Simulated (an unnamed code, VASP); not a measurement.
# CdF2 in two plane-wave programs

One calculation is typed for both programs; each brings its own data sets. How far apart do they land? The cell is taken from a series of runs on this material, whose earlier steps may have relaxed, scaled, displaced or heated it; both programs get it as it stands.

Program: the unnamed code. Level of theory: plane waves, with VASP 6.6.1 beside it; r2SCAN. Results are calculated unless marked as measured.

### 1. The starting structure

Symmetry: Fm-3m, No. 225, cubic system. Conventional cell: a = 5.388 Å, b = 5.388 Å, c = 5.388 Å, α = 90.00°, β = 90.00°, γ = 90.00°. Cd has 8 F at 2.33 Å nearest. Nearest to F lie 4 Cd at 2.33 Å. Farther neighbours and most contacts between anions are not listed.

As a file:

```xyz
3
Lattice="0.0000 2.6940 2.6940 2.6940 0.0000 2.6940 2.6940 2.6940 0.0000" Properties=species:S:1:pos:R:3 pbc="T T T"
Cd    0.0000    0.0000    0.0000
F     4.0410    4.0410    4.0410
F     1.3470    1.3470    1.3470
```

### 2. VASP: dielectric response, r2SCAN

The response to a field tests empty states and converges slowly with the mesh.

Lines of VASP's logs that name or quote its potential files are left out.

The input, INCAR:

```
SYSTEM = CdF2
PREC = Accurate
ENCUT = 580
EDIFF = 1E-08
NELM = 120
ISMEAR = 0
SIGMA = 0.01
LREAL = .FALSE.
ALGO = Normal
METAGGA = R2SCAN
LASPH = .TRUE.
NBANDS = 19
LORBIT = 11
LWAVE = .FALSE.
LCHARG = .FALSE.
ISIF = 2
LCALCEPS = .TRUE.
LPEAD = .TRUE.
GGA_COMPAT = .FALSE.
EFERMI = MIDGAP
LMIXTAU = .TRUE.
KPAR = 2
```

The input, POSCAR:

```
CdF2
1.0
    0.0000000000      2.6940000000      2.6940000000
    2.6940000000      0.0000000000      2.6940000000
    2.6940000000      2.6940000000      0.0000000000
Cd F
1 2
Direct
    0.0000000000      0.0000000000      0.0000000000
    0.7500000000      0.7500000000      0.7500000000
    0.2500000000      0.2500000000      0.2500000000
```

The input, KPOINTS:

```
Automatic mesh
0
Gamma
7 7 7
0 0 0
```

PAW data sets: Cd and F (PBE family, release 64).

Run with:

```
$ mpirun -np 2 vasp_std
```

Numbers of over 12 decimals in the logs are rounded to 6 here.

The log of the run:

```text
[banner, memory and clock lines left out]
running    2 mpi-ranks, on    1 nodes
 distrk:  each k-point on    1 cores,    2 groups
 distr:  one band on    1 cores,    1 groups

 POSCAR found type information on POSCAR CdF
 POSCAR found :  2 types and       3 ions
|                                                                             |
|               ----> ADVICE to this user running VASP <----                  |
|                                                                             |
|     You enforced a specific xc type in the INCAR file but a different       |
|     [... a line on the potential file left out ...]
|     I HOPE YOU KNOW WHAT YOU ARE DOING!                                     |
|                                                                             |

 LDA part: xc-table for (None), standard interpolation
 POSCAR, INCAR and KPOINTS ok, starting setup
 FFT: planning ... GRIDC
 FFT: planning ... GRID_SOFT
 FFT: planning ... GRID
 WAVECAR not read
 entering main loop
       N       E                     dE             d eps       ncg     rms          rms(c)
DAV:   1     0.190019425157E+03    0.19002E+03   -0.16914E+04   784   0.155E+03
DAV:   2    -0.327701102524E+02   -0.22279E+03   -0.21463E+03   821   0.380E+02
DAV:   3    -0.430943972793E+02   -0.10324E+02   -0.10291E+02   850   0.891E+01
DAV:   4    -0.431457125476E+02   -0.51315E-01   -0.51311E-01   817   0.634E+00
DAV:   5    -0.431458902661E+02   -0.17772E-03   -0.17772E-03   832   0.347E-01    0.866E+00
DAV:   6    -0.334235497066E+02    0.97223E+01   -0.43671E+00   775   0.442E+01    0.103E+01
DAV:   7    -0.335166627213E+02   -0.93113E-01   -0.20584E+00   775   0.146E+01    0.451E+00
DAV:   8    -0.345171066030E+02   -0.10004E+01   -0.55119E-01   766   0.939E+00    0.229E+00
DAV:   9    -0.332830206595E+02    0.12341E+01   -0.40819E-01   769   0.678E+00    0.749E-01
DAV:  10    -0.336873292144E+02   -0.40431E+00   -0.41436E-01   760   0.614E+00    0.260E-01
DAV:  11    -0.337137873618E+02   -0.26458E-01   -0.10150E-02   784   0.130E+00    0.187E-01
DAV:  12    -0.337047607828E+02    0.90266E-02   -0.18990E-02   766   0.159E+00    0.283E-01
DAV:  13    -0.337221731033E+02   -0.17412E-01   -0.77076E-03   766   0.102E+00    0.607E-02
DAV:  14    -0.337225981097E+02   -0.42501E-03   -0.21718E-04   814   0.167E-01    0.337E-02
[...]
DAV:  18    -0.337228480962E+02   -0.26510E-05   -0.12848E-06   793   0.138E-02    0.126E-03
DAV:  19    -0.337228480833E+02    0.12897E-07   -0.21460E-07   787   0.555E-03    0.995E-04
DAV:  20    -0.337228485863E+02   -0.50305E-06   -0.71273E-08   793   0.308E-03    0.329E-04
DAV:  21    -0.337228484870E+02    0.99282E-07   -0.18028E-09   470   0.501E-04    0.195E-04
DAV:  22    -0.337228485444E+02   -0.57391E-07   -0.59559E-10   416   0.319E-04    0.712E-05
DAV:  23    -0.337228485121E+02    0.32376E-07   -0.19913E-10   404   0.177E-04    0.238E-05
DAV:  24    -0.337228485226E+02   -0.10497E-07   -0.35299E-11   395   0.719E-05    0.157E-05
DAV:  25    -0.337228485201E+02    0.24838E-08    0.24219E-13   389   0.177E-05
       N       E                     dE             d eps       ncg     rms          rms(c)
SDA:   1    -0.337228484797E+02   -0.33723E+02   -0.77728E-11  1900   0.194E-10   0.000E+00
DMP:   2    -0.337228484793E+02    0.42701E-09   -0.99514E-11  1900   0.205E-10   0.114E-10
 final diagonalization occupied
 p_tot=( -0.310E-09 -0.162E-09 -0.106E-09 )
       N       E                     dE             d eps       ncg     rms          rms(c)
 p_tot=( -0.310E-09 -0.162E-09 -0.106E-09 )
dp_tot=(  0.000E+00  0.000E+00  0.000E+00 )  diag[e(oo)]=(  1.00000    ---      ---   )
SDA:   1    -0.337228484792E+02    0.48794E-09   -0.16816E-04  1900   0.420E-04   0.000E+00
 p_tot=(  0.168E-02  0.171E-07  0.171E-07 )
dp_tot=(  0.168E-02  0.172E-07  0.172E-07 )  diag[e(oo)]=(  1.77815    ---      ---   )
DMP:   2    -0.337228606399E+02   -0.12161E-04   -0.78171E-05  1900   0.980E-05   0.188E-04
 p_tot=(  0.331E-02  0.363E-07  0.363E-07 )
dp_tot=(  0.331E-02  0.365E-07  0.364E-07 )  diag[e(oo)]=(  2.52963    ---      ---   )
DMP:   3    -0.337228644962E+02   -0.38563E-05   -0.11010E-05  1900   0.289E-05  -0.266E-06
 p_tot=(  0.406E-02  0.501E-07  0.500E-07 )
dp_tot=(  0.406E-02  0.502E-07  0.501E-07 )  diag[e(oo)]=(  2.87752    ---      ---   )
DMP:   4    -0.337228645946E+02   -0.98365E-07   -0.95456E-06  1900   0.356E-05  -0.227E-05
 p_tot=(  0.405E-02  0.574E-07  0.574E-07 )
dp_tot=(  0.405E-02  0.576E-07  0.575E-07 )  diag[e(oo)]=(  2.87293    ---      ---   )
DMP:   5    -0.337228650996E+02   -0.50507E-06   -0.69799E-06  1900   0.167E-05   0.135E-06
 p_tot=(  0.375E-02  0.601E-07  0.602E-07 )
dp_tot=(  0.375E-02  0.603E-07  0.603E-07 )  diag[e(oo)]=(  2.73358    ---      ---   )
DMP:   6    -0.337228654392E+02   -0.33953E-06   -0.27520E-06  1900   0.713E-06  -0.484E-07
 p_tot=(  0.350E-02  0.601E-07  0.602E-07 )
dp_tot=(  0.350E-02  0.603E-07  0.603E-07 )  diag[e(oo)]=(  2.62180    ---      ---   )
DMP:   7    -0.337228655595E+02   -0.12037E-06   -0.16962E-06  1900   0.469E-06  -0.858E-07
 p_tot=(  0.342E-02  0.587E-07  0.588E-07 )
dp_tot=(  0.342E-02  0.589E-07  0.589E-07 )  diag[e(oo)]=(  2.58144    ---      ---   )
DMP:   8    -0.337228656520E+02   -0.92495E-07   -0.10584E-06  1900   0.244E-06   0.389E-07
 p_tot=(  0.342E-02  0.569E-07  0.569E-07 )
[...]
p_tot=(  0.346E-02  0.544E-07  0.544E-07 )
dp_tot=(  0.346E-02  0.545E-07  0.545E-07 )  diag[e(oo)]=(  2.59940    ---      ---   )
DMP:  11    -0.337228657476E+02   -0.99903E-08   -0.98472E-08  1900   0.282E-07  -0.683E-08
 final diagonalization full
 p_tot=(  0.345E-02  0.540E-07  0.540E-07 )
dp_tot=(  0.345E-02  0.542E-07  0.541E-07 )  diag[e(oo)]=(  2.59721    ---      ---   )
       N       E                     dE             d eps       ncg     rms          rms(c)
SDA:   1    -0.337228484741E+02    0.17263E-04   -0.11362E-09  1900   0.284E-09   0.000E+00
DMP:   2    -0.337228484802E+02   -0.61032E-08   -0.69409E-11  1900   0.575E-10  -0.105E-09
 final diagonalization occupied
 p_tot=( -0.422E-06 -0.235E-06 -0.371E-06 )
       N       E                     dE             d eps       ncg     rms          rms(c)
 p_tot=( -0.422E-06 -0.235E-06 -0.371E-06 )
dp_tot=(  0.000E+00  0.000E+00  0.000E+00 )  diag[e(oo)]=(    ---    1.00000    ---   )
SDA:   1    -0.337228484778E+02   -0.37512E-08   -0.16818E-04  1900   0.420E-04   0.000E+00
 p_tot=( -0.205E-06  0.168E-02 -0.178E-06 )
dp_tot=(  0.217E-06  0.168E-02  0.193E-06 )  diag[e(oo)]=(    ---    1.77820    ---   )
DMP:   2    -0.337228606398E+02   -0.12162E-04   -0.78182E-05  1900   0.980E-05   0.188E-04
 p_tot=(  0.175E-07  0.331E-02  0.202E-07 )
dp_tot=(  0.439E-06  0.331E-02  0.391E-06 )  diag[e(oo)]=(    ---    2.52974    ---   )
DMP:   3    -0.337228644966E+02   -0.38569E-05   -0.11011E-05  1900   0.289E-05  -0.266E-06
 p_tot=(  0.137E-06  0.406E-02  0.127E-06 )
dp_tot=(  0.558E-06  0.406E-02  0.498E-06 )  diag[e(oo)]=(    ---    2.87765    ---   )
DMP:   4    -0.337228645951E+02   -0.98452E-07   -0.95464E-06  1900   0.356E-05  -0.227E-05
 p_tot=(  0.152E-06  0.405E-02  0.141E-06 )
dp_tot=(  0.573E-06  0.405E-02  0.511E-06 )  diag[e(oo)]=(    ---    2.87306    ---   )
DMP:   5    -0.337228651001E+02   -0.50502E-06   -0.69811E-06  1900   0.168E-05   0.135E-06
 p_tot=(  0.113E-06  0.375E-02  0.107E-06 )
dp_tot=(  0.535E-06  0.375E-02  0.477E-06 )  diag[e(oo)]=(    ---    2.73370    ---   )
DMP:   6    -0.337228654397E+02   -0.33961E-06   -0.27525E-06  1900   0.713E-06  -0.484E-07
 p_tot=(  0.704E-07  0.350E-02  0.685E-07 )
dp_tot=(  0.492E-06  0.350E-02  0.439E-06 )  diag[e(oo)]=(    ---    2.62192    ---   )
DMP:   7    -0.337228655601E+02   -0.12039E-06   -0.16964E-06  1900   0.469E-06  -0.858E-07
 p_tot=(  0.481E-07  0.342E-02  0.483E-07 )
dp_tot=(  0.470E-06  0.342E-02  0.419E-06 )  diag[e(oo)]=(    ---    2.58155    ---   )
DMP:   8    -0.337228656525E+02   -0.92410E-07   -0.10586E-06  1900   0.244E-06   0.389E-07
 p_tot=(  0.458E-07  0.342E-02  0.459E-07 )
dp_tot=(  0.468E-06  0.342E-02  0.416E-06 )  diag[e(oo)]=(    ---    2.58487    ---   )
DMP:   9    -0.337228657112E+02   -0.58650E-07   -0.52405E-07  1900   0.116E-06   0.291E-07
 p_tot=(  0.522E-07  0.345E-02  0.513E-07 )
dp_tot=(  0.474E-06  0.345E-02  0.422E-06 )  diag[e(oo)]=(    ---    2.59595    ---   )
DMP:  10    -0.337228657382E+02   -0.27035E-07   -0.22803E-07  1900   0.546E-07   0.462E-08
 p_tot=(  0.576E-07  0.346E-02  0.561E-07 )
dp_tot=(  0.479E-06  0.346E-02  0.427E-06 )  diag[e(oo)]=(    ---    2.59951    ---   )
DMP:  11    -0.337228657482E+02   -0.99631E-08   -0.98489E-08  1900   0.282E-07  -0.683E-08
 final diagonalization full
 p_tot=(  0.590E-07  0.345E-02  0.576E-07 )
dp_tot=(  0.481E-06  0.345E-02  0.428E-06 )  diag[e(oo)]=(    ---    2.59732    ---   )
       N       E                     dE             d eps       ncg     rms          rms(c)
SDA:   1    -0.337228484704E+02    0.17268E-04   -0.10439E-09  1900   0.261E-09   0.000E+00
DMP:   2    -0.337228484765E+02   -0.61414E-08   -0.22644E-10  1900   0.875E-10  -0.810E-10
 final diagonalization occupied
 p_tot=( -0.401E-06 -0.459E-06 -0.310E-06 )
       N       E                     dE             d eps       ncg     rms          rms(c)
 p_tot=( -0.401E-06 -0.459E-06 -0.310E-06 )
dp_tot=(  0.000E+00  0.000E+00  0.000E+00 )  diag[e(oo)]=(    ---      ---    1.00000 )
SDA:   1    -0.337228484735E+02   -0.30805E-08   -0.16819E-04  1900   0.420E-04   0.000E+00
 p_tot=( -0.201E-06 -0.231E-06  0.168E-02 )
dp_tot=(  0.200E-06  0.228E-06  0.168E-02 )  diag[e(oo)]=(    ---      ---    1.77822 )
DMP:   2    -0.337228606358E+02   -0.12162E-04   -0.78186E-05  1900   0.980E-05   0.188E-04
 p_tot=(  0.138E-07  0.113E-07  0.331E-02 )
dp_tot=(  0.415E-06  0.470E-06  0.331E-02 )  diag[e(oo)]=(    ---      ---    2.52977 )
DMP:   3    -0.337228644929E+02   -0.38571E-05   -0.11011E-05  1900   0.289E-05  -0.266E-06
 p_tot=(  0.133E-06  0.144E-06  0.406E-02 )
dp_tot=(  0.534E-06  0.603E-06  0.406E-02 )  diag[e(oo)]=(    ---      ---    2.87769 )
DMP:   4    -0.337228645913E+02   -0.98428E-07   -0.95466E-06  1900   0.356E-05  -0.227E-05
 p_tot=(  0.150E-06  0.162E-06  0.405E-02 )
dp_tot=(  0.551E-06  0.621E-06  0.405E-02 )  diag[e(oo)]=(    ---      ---    2.87311 )
DMP:   5    -0.337228650963E+02   -0.50504E-06   -0.69814E-06  1900   0.168E-05   0.135E-06
 p_tot=(  0.113E-06  0.120E-06  0.375E-02 )
dp_tot=(  0.514E-06  0.579E-06  0.375E-02 )  diag[e(oo)]=(    ---      ---    2.73374 )
DMP:   6    -0.337228654361E+02   -0.33972E-06   -0.27527E-06  1900   0.713E-06  -0.484E-07
 p_tot=(  0.703E-07  0.725E-07  0.350E-02 )
dp_tot=(  0.471E-06  0.531E-06  0.351E-02 )  diag[e(oo)]=(    ---      ---    2.62195 )
DMP:   7    -0.337228655565E+02   -0.12039E-06   -0.16965E-06  1900   0.469E-06  -0.858E-07
 p_tot=(  0.480E-07  0.480E-07  0.342E-02 )
dp_tot=(  0.449E-06  0.507E-06  0.342E-02 )  diag[e(oo)]=(    ---      ---    2.58159 )
DMP:   8    -0.337228656489E+02   -0.92436E-07   -0.10586E-06  1900   0.244E-06   0.389E-07
 p_tot=(  0.458E-07  0.459E-07  0.342E-02 )
dp_tot=(  0.447E-06  0.505E-06  0.343E-02 )  diag[e(oo)]=(    ---      ---    2.58491 )
DMP:   9    -0.337228657075E+02   -0.58580E-07   -0.52407E-07  1900   0.116E-06   0.291E-07
 p_tot=(  0.521E-07  0.531E-07  0.345E-02 )
dp_tot=(  0.453E-06  0.512E-06  0.345E-02 )  diag[e(oo)]=(    ---      ---    2.59599 )
DMP:  10    -0.337228657346E+02   -0.27121E-07   -0.22804E-07  1900   0.546E-07   0.462E-08
 p_tot=(  0.573E-07  0.589E-07  0.346E-02 )
dp_tot=(  0.458E-06  0.518E-06  0.346E-02 )  diag[e(oo)]=(    ---      ---    2.59955 )
DMP:  11    -0.337228657445E+02   -0.99180E-08   -0.98495E-08  1900   0.282E-07  -0.683E-08
 final diagonalization full
 p_tot=(  0.586E-07  0.603E-07  0.345E-02 )
dp_tot=(  0.460E-06  0.519E-06  0.345E-02 )  diag[e(oo)]=(    ---      ---    2.59735 )
   1 F= -.33722866E+02 E0= -.33722866E+02  d E =0.000000E+00
```

From OUTCAR (step 2):

```text
ion  position               nearest neighbor table
   1  0.000  0.000  0.000-   2 2.33   2 2.33   2 2.33   2 2.33   3 2.33   3 2.33   3 2.33   3 2.33

  LATTYP: Found a face centered cubic cell.
 ALAT       =     5.3880000000

 Subroutine GETGRP returns: Found 48 space group operations
 (whereof 48 operations were pure point group operations)

The static configuration has the point symmetry O_h .

 Found     20 irreducible k-points:

   k-points           NKPTS =     20   k-points in BZ     NKDIM =     20   number of bands    NBANDS=     19

   dimension x,y,z NGX =    30 NGY =   30 NGZ =   30
   dimension x,y,z NGXF=    60 NGYF=   60 NGZF=   60

   ENCUT  =  580.0 eV  42.63 Ry    6.53 a.u.   7.48  7.48  7.48*2*pi/ulx,y,z

   NELECT =      26.0000    total number of electrons

 k-points in reciprocal lattice and weights: Automatic mesh
   0.00000000  0.00000000  0.00000000       0.003
   0.14285714  0.00000000  0.00000000       0.023
   0.28571429  0.00000000  0.00000000       0.023
   0.42857143  0.00000000  0.00000000       0.023
   0.14285714  0.14285714  0.00000000       0.017
   0.28571429  0.14285714  0.00000000       0.070
   0.42857143  0.14285714  0.00000000       0.070
  -0.42857143  0.14285714  0.00000000       0.070
  -0.28571429  0.14285714  0.00000000       0.070
[...]
-0.42857143  0.42857143  0.14285714       0.070
  -0.28571429  0.42857143  0.14285714       0.070

 average (electrostatic) potential at core
       1 -44.6191       2 -82.3283       3 -82.3283

            Ionic dipole moment: p[ion]=(     0.00000     0.00000     0.00000 ) |e| Angst

 Total electronic dipole moment: p[elc]=(     0.00000     0.00000     0.00345 ) |e| Angst

 MACROSCOPIC STATIC DIELECTRIC TENSOR (including local field effects)
 ------------------------------------------------------
           2.597291    -0.000000    -0.000000
           0.000000     2.597291    -0.000000
           0.000000     0.000000     2.597291
 ------------------------------------------------------

 PIEZOELECTRIC TENSOR (including local field effects) (C/m^2)
          XX          YY          ZZ          XY          YZ          ZX
  --------------------------------------------------------------------------------
  x     0.00000     0.00000     0.00000     0.00000     0.00000     0.00000
  y     0.00000     0.00000     0.00000     0.00000     0.00000     0.00000
  z     0.00000     0.00000     0.00000     0.00000     0.00000     0.00000

 BORN EFFECTIVE CHARGES (including local field effects) (in |e|, cummulative output)
 ---------------------------------------------------------------------------------
 ion    1
    1     2.40917     0.00000     0.00000
    2    -0.00000     2.40917    -0.00000
    3    -0.00000    -0.00000     2.40917
 ion    2
    1    -1.20458    -0.00000     0.00000
    2     0.00000    -1.20458    -0.00000
    3     0.00000    -0.00000    -1.20458
 ion    3
    1    -1.20458    -0.00000    -0.00000
    2     0.00000    -1.20458    -0.00000
    3    -0.00000    -0.00000    -1.20458

  Total        0.2147254      0.2147254      0.2147254     -0.0000000     -0.0000000      0.0000000
  in kB        8.7977420      8.7977420      8.7977420     -0.0000000     -0.0000000      0.0000000
  external PRESSURE =       8.7977420 kB  Pullay stress =       0.0000000 kB

  energy-cutoff  :      580.00
  volume of cell :       39.10
      direct lattice vectors                 reciprocal lattice vectors
     0.000000000  2.694000000  2.694000000    -0.185597624  0.185597624  0.185597624
     2.694000000  0.000000000  2.694000000     0.185597624 -0.185597624  0.185597624
     2.694000000  2.694000000  0.000000000     0.185597624  0.185597624 -0.185597624

 POSITION                                       TOTAL-FORCE (eV/Angst)
 -----------------------------------------------------------------------------------
      0.00000      0.00000      0.00000         0.000000     -0.000000     -0.000000
      4.04100      4.04100      4.04100         0.000000      0.000000      0.000000
      1.34700      1.34700      1.34700        -0.000000      0.000000     -0.000000
 -----------------------------------------------------------------------------------
    total drift:                                0.000000     -0.000000      0.000000
```

Energies printed during the response cycles are not total energies of the cell. The PAW data sets were made with PBE, which is usual practice but a small mismatch for other functionals.

(Part 1 of 2 ends here.)

[Lines on the potential files, build, host, timing and source positions are cut from VASP's logs without a mark.]

[Logs are printed without paths, hosts, clocks, repeated set-up lines and the standing remarks that a program may print on its own settings, such as how far it seeks lower states.]

[Hosts, paths, dates, database ids (printed as entryN), source tags and the programs' standing remarks are cut or masked in the printed files.]

[VASP runs that did not converge can be left out without a line of their own.]
